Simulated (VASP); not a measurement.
# YN (Fm-3m) in VASP: notebook, part 2 of 3

VASP 6.6.1. Earlier steps stand in the parts before.

## 4. G0W0 quasiparticle levels, PBE

Contents of POSCAR:

```
YN
1.0
    0.0000000000      2.4385000000      2.4385000000
    2.4385000000      0.0000000000      2.4385000000
    2.4385000000      2.4385000000      0.0000000000
Y N
1 1
Direct
    0.0000000000      0.0000000000      0.0000000000
    0.5000000000      0.5000000000      0.5000000000
```

Contents of INCAR.step1:

```
PREC = Accurate
ENCUT = 520
EDIFF = 1E-8
ISMEAR = 0
SIGMA = 0.01
LREAL = False
LASPH = True
NELM = 60
ALGO = Normal
LWAVE = True
LCHARG = False
GGA = PE
```

Contents of INCAR.step2:

```
PREC = Accurate
ENCUT = 520
EDIFF = 1E-8
ISMEAR = 0
SIGMA = 0.01
LREAL = False
LASPH = True
NELM = 1
ALGO = Exact
LWAVE = True
LCHARG = False
GGA = PE
NBANDS = 42
LOPTICS = True
ISTART = 1
```

Contents of INCAR.step3:

```
PREC = Accurate
ENCUT = 520
EDIFF = 1E-8
ISMEAR = 0
SIGMA = 0.01
LREAL = False
LASPH = True
ALGO = EVGW0
LWAVE = False
LCHARG = False
GGA = PE
NELMGW = 1
NBANDS = 42
ENCUTGW = 150
NOMEGA = 48
PRECFOCK = Fast
ISTART = 1
NBANDSGW = 16
```

Contents of KPOINTS:

```
Automatic mesh
0
Gamma
  3 3 3
```

Potentials or basis: VASP PAW PBE potentials, release 64 (Y_sv_GW, N_GW).

On the command line:

```console
cat potpaw_PBE.64/Y_sv_GW/POTCAR potpaw_PBE.64/N_GW/POTCAR > POTCAR
cp INCAR.step1 INCAR
mpirun -np 1 vasp_std > vasp.out
cp INCAR.step2 INCAR
mpirun -np 1 vasp_std > vasp.out
cp INCAR.step3 INCAR
mpirun -np 1 vasp_std > vasp.out
```

OUTCAR:

```text
PREC = Accurate
   ENCUT = 520
   EDIFF = 1E-8
   ISMEAR = 0
   LREAL = False
   LASPH = True
   GGA = PE
   NELMGW = 1
   ENCUTGW = 150
   PRECFOCK = Fast
   ISTART = 1

 Found      4 irreducible k-points:

 Following reciprocal coordinates:
            Coordinates               Weight
  0.000000  0.000000  0.000000      1.000000
  0.333333  0.000000  0.000000      8.000000
  0.333333  0.333333  0.000000      6.000000
 -0.333333  0.333333  0.000000     12.000000
   k-points           NKPTS =      4   k-points in BZ     NKDIM =     27   number of bands    NBANDS=     42
   number of dos      NEDOS =    301   number of ions     NIONS =      2
   total plane-waves  NPLWV =  21952
   dimension x,y,z NGX =    28 NGY =   28 NGZ =   28
   dimension x,y,z NGXF=    56 NGYF=   56 NGZF=   56
   ions per type =               1   1
   NGX,Y,Z   is equivalent  to a cutoff of  13.50, 13.50, 13.50 a.u.
   NGXF,Y,Z  is equivalent  to a cutoff of  27.00, 27.00, 27.00 a.u.
 SYSTEM =  unknown system
   PREC   = accura    normal or accurate (medium, high low for compatibility)
   ISTART =      1    job   : 0-new  1-cont  2-samecut
   ICHARG =      0    charge: 1-file 2-atom 10-const
   ISPIN  =      1    spin polarized calculation?
   LNONCOLLINEAR =      F non collinear calculations
[... 33 lines left out ...]
   NKREDX  =     1    reduce k-point grid by
   NKREDY  =     1    reduce k-point grid by
   NKREDZ  =     1    reduce k-point grid by
   AEXX    =    1.0000 exact exchange contribution
   HFSCREEN=    0.0000 screening length (either q_TF or 0.3 A-1)
   HFSCREENC=   0.0000 screening length for correlation (either q_TF or 0.3 A-1)
   ENCUTFOCK=  -1.0 apply spherical cutoff to Coloumb kernel
   IVDW    =     0    specifies the selected vdW correction
   LEPSILON=     F    determine dielectric tensor
   LRPA    =     F    only Hartree local field effects (RPA)
   LRPAFORCE           =     F    calculate RPA forces
   ENCUTGW             = 150.0    cutoff for response function in eV
   ENCUTGWSOFT         = 120.0    soft cutoff for Coulomb kernel in GW response function in eV
   ENCUTLF             =  -1.0    cutoff for local field effects
   NELMGW              =     1    number of iterations in solving QP/BSE equation
   NELMHF              =     1    number of iterations in the inner HF iteration
   NKREDLFX            =     1    NKREDLFY  =   1   NKREDLFZ  =   1
 non-spin polarized calculation
 Gauss-broadening in eV      SIGMA  =   0.01
  energy-cutoff  :      520.00
  volume of cell :       29.00
 maximum number of plane-waves:       797
 NGX is ok and might be reduce to    28
  NGX = 16; NGY = 16; NGZ = 16
   NGX = 13   NGY = 13   NGZ = 13
 maximum number of plane-waves:       129

 QP shifts <psi_nk| G(iteration)W_0 |psi_nk>: iteration 1
 for sc-GW calculations column KS-energies equals QP-energies in previous step
 and V_xc(KS)=  KS-energies - (<T + V_ion + V_H > + <T+V_H+V_ion>^1  + <V_x>^1)

 k-point   1 :       0.0000    0.0000    0.0000
  band No.  KS-energies  QP-energies   sigma(KS)   V_xc(KS)     V^pw_x(r,r')   Z            occupation Imag(sigma)

      1     -33.1436     -33.8218     -20.3538     -19.2575     -31.8935       0.6186       2.0000       1.5058
      2     -12.7955     -13.8419     -19.6676     -18.2216     -25.4956       0.7236       2.0000       0.5523
      3     -12.7955     -13.8419     -19.6676     -18.2216     -25.4956       0.7236       2.0000       0.5523
      4     -12.7955     -13.8419     -19.6676     -18.2216     -25.4956       0.7236       2.0000       0.5523
      5      -5.0716      -5.6421     -16.7626     -15.8776     -25.0723       0.6446       2.0000       1.2447
      6       7.8493       8.0030     -16.2942     -16.5037     -20.0147       0.7334       2.0000       0.2543
[... 55 lines left out ...]
      2     -13.5381     -14.5385     -18.9705     -17.5684     -25.2732       0.7135       2.0000       0.7582
      3     -13.4135     -14.4715     -19.1449     -17.6655     -25.2087       0.7151       2.0000       0.6763
      4     -12.9875     -14.0358     -19.5126     -18.0550     -25.3862       0.7192       2.0000       0.5666
      5      -3.9474      -4.4951     -17.7476     -16.9471     -25.6513       0.6842       2.0000       1.1525
      6       5.0088       4.8714     -14.1372     -13.9483     -17.9294       0.7275       2.0000       0.3493
[... 8 lines left out ...]
     15      20.7816      21.9022     -11.7117     -13.1547      -5.7840       0.7766       0.0000      -0.8400
     16      20.8205      21.9385     -12.0082     -13.4676      -6.0458       0.7661       0.0000      -0.7973
```

OUTCAR.step1:

```text
PREC = Accurate
   ENCUT = 520
   EDIFF = 1E-8
   ISMEAR = 0
   LREAL = False
[... 168 lines left out ...]
      0.00000      0.00000      0.00000         0.000000      0.000000      0.000000
      2.43850      2.43850      2.43850         0.000000      0.000000     -0.000000
 -----------------------------------------------------------------------------------
    total drift:                                0.000000      0.000000      0.000000

  FREE ENERGIE OF THE ION-ELECTRON SYSTEM (eV)
  ---------------------------------------------------
  free  energy   TOTEN  =       -20.1675868066 eV

  energy  without entropy=      -20.1675868066  energy(sigma->0) =      -20.16758681
```

It took 21 s on 1 thread of Intel Xeon Platinum 8488C (Sapphire Rapids), shared host; peak memory 0.21 GiB.

These settings aren't checked as converged: the numbers below hold their error.

What came out:

- Band gap on the k mesh, mean-field level: 0.53 eV, indirect (least direct gap 1.04 eV)
- Quasiparticle gap: 0.89 eV
- Least direct quasiparticle gap: 1.49 eV

Caveat: the k mesh is coarse (spacing up to 0.74 Å⁻¹), so the values aren't converged; bands, screening cutoff and mesh are small and nothing is extrapolated, so the quasiparticle values aren't converged; an odd mesh through Γ misses points on the zone boundary, where band edges often lie.

## 5. G0W0 quasiparticle levels, PBE

POSCAR is that of step 4.

Edit INCAR.step1 of step 4 so:

```diff
@@ -1,3 +1,3 @@
 PREC = Accurate
-ENCUT = 520
+ENCUT = 450
 EDIFF = 1E-8
```

Edit INCAR.step2 of step 4 so:

```diff
@@ -1,3 +1,3 @@
 PREC = Accurate
-ENCUT = 520
+ENCUT = 450
 EDIFF = 1E-8
@@ -12,3 +12,3 @@
 GGA = PE
-NBANDS = 42
+NBANDS = 124
 LOPTICS = True
```

Edit INCAR.step3 of step 4 so:

```diff
@@ -1,3 +1,3 @@
 PREC = Accurate
-ENCUT = 520
+ENCUT = 450
 EDIFF = 1E-8
@@ -12,4 +12,4 @@
 NELMGW = 1
-NBANDS = 42
-ENCUTGW = 150
+NBANDS = 124
+ENCUTGW = 75
 NOMEGA = 48
```

KPOINTS is that of step 4.

Potentials or basis: VASP PAW PBE potentials, release 64 (Y_sv_GW, N_GW).

On the command line:

```console
cat potpaw_PBE.64/Y_sv_GW/POTCAR potpaw_PBE.64/N_GW/POTCAR > POTCAR
cp INCAR.step1 INCAR
mpirun -np 1 vasp_std > vasp.out
cp INCAR.step2 INCAR
mpirun -np 1 vasp_std > vasp.out
cp INCAR.step3 INCAR
mpirun -np 1 vasp_std > vasp.out
```

OUTCAR:

```text
PREC = Accurate
   ENCUT = 450
   EDIFF = 1E-8
   ISMEAR = 0
   LREAL = False
   LASPH = True
   GGA = PE
   NELMGW = 1
   ENCUTGW = 75
   PRECFOCK = Fast
   ISTART = 1

 Found      4 irreducible k-points:

 Following reciprocal coordinates:
            Coordinates               Weight
  0.000000  0.000000  0.000000      1.000000
  0.333333  0.000000  0.000000      8.000000
  0.333333  0.333333  0.000000      6.000000
 -0.333333  0.333333  0.000000     12.000000
   k-points           NKPTS =      4   k-points in BZ     NKDIM =     27   number of bands    NBANDS=    124
   number of dos      NEDOS =    301   number of ions     NIONS =      2
   total plane-waves  NPLWV =  13824
[... 60 lines left out ...]
   NKREDLFX            =     1    NKREDLFY  =   1   NKREDLFZ  =   1
 non-spin polarized calculation
 Gauss-broadening in eV      SIGMA  =   0.01
  energy-cutoff  :      450.00
  volume of cell :       29.00
 maximum number of plane-waves:       634
  NGX = 14; NGY = 14; NGZ = 14
   NGX = 11   NGY = 11   NGZ = 11
 maximum number of plane-waves:        51
 NGX is ok and might be reduce to    10

 QP shifts <psi_nk| G(iteration)W_0 |psi_nk>: iteration 1
 for sc-GW calculations column KS-energies equals QP-energies in previous step
 and V_xc(KS)=  KS-energies - (<T + V_ion + V_H > + <T+V_H+V_ion>^1  + <V_x>^1)

 k-point   1 :       0.0000    0.0000    0.0000
  band No.  KS-energies  QP-energies   sigma(KS)   V_xc(KS)     V^pw_x(r,r')   Z            occupation Imag(sigma)

      1     -33.1403     -34.2071     -20.9247     -19.2364     -31.8877       0.6319       2.0000       1.3258
      2     -12.7957     -13.9441     -19.7975     -18.2226     -25.4885       0.7292       2.0000       0.5492
      3     -12.7957     -13.9441     -19.7975     -18.2226     -25.4885       0.7292       2.0000       0.5492
      4     -12.7957     -13.9441     -19.7975     -18.2226     -25.4885       0.7292       2.0000       0.5492
      5      -5.0720      -5.8036     -16.9884     -15.8803     -25.0804       0.6603       2.0000       1.1308
      6       7.8537       7.8213     -16.5487     -16.5049     -20.0026       0.7382       2.0000       0.2674
[... 55 lines left out ...]
      2     -13.5386     -14.6552     -19.1200     -17.5697     -25.2671       0.7203       2.0000       0.7372
      3     -13.4134     -14.5823     -19.2864     -17.6667     -25.2020       0.7217       2.0000       0.6692
      4     -12.9876     -14.1406     -19.6460     -18.0557     -25.3788       0.7250       2.0000       0.5642
      5      -3.9481      -4.6466     -17.9649     -16.9502     -25.6596       0.6884       2.0000       1.0105
      6       5.0113       4.6740     -14.4093     -13.9479     -17.9221       0.7312       2.0000       0.3469
[... 8 lines left out ...]
     15      20.7814      21.5049     -12.2171     -13.1565      -5.7811       0.7702       0.0000      -0.8016
     16      20.8203      21.5649     -12.4929     -13.4698      -6.0424       0.7622       0.0000      -0.7586
```

OUTCAR.step2:

```text
PREC = Accurate
   ENCUT = 450
   EDIFF = 1E-8
   ISMEAR = 0
   LREAL = False
[... 533 lines left out ...]
     0.00000    65.80296    65.80296    65.80296    -0.00000    -0.00000    -0.00000
     2.08973    -9.87637    -9.87637    -9.87637    -0.00000    -0.00000    -0.00000
     4.17947     4.81305     4.81305     4.81305    -0.00000    -0.00000    -0.00000
     6.26920     7.12112     7.12112     7.12112    -0.00000    -0.00000     0.00000
     8.35893    -2.72214    -2.72214    -2.72214     0.00000     0.00000    -0.00000
    10.44867    -1.94604    -1.94604    -1.94604     0.00000     0.00000    -0.00000
[... 92 lines left out ...]
   204.79387     0.98030     0.98030     0.98030    -0.00000    -0.00000     0.00000
   206.88360     0.98072     0.98072     0.98072    -0.00000    -0.00000     0.00000
```

Wall time 23 s (1 thread of Intel Xeon Platinum 8488C (Sapphire Rapids), shared host); peak memory 0.18 GiB.

The run converged, but some of its settings lie outside the range that counts as converged, so its numbers aren't taken as properties of the crystal.

What came out:

```
Band gap on the k mesh, mean-field level : 0.52 eV, indirect (least direct gap 1.04 eV)
Quasiparticle gap                        : 0.78 eV
Least direct quasiparticle gap           : 1.37 eV
```

Caveat: the k mesh is coarse (spacing up to 0.74 Å⁻¹), so the values aren't converged; bands, screening cutoff and mesh are small and nothing is extrapolated, so the quasiparticle values aren't converged; an odd mesh through Γ misses points on the zone boundary, where band edges often lie.

[end of part 2 of 3]
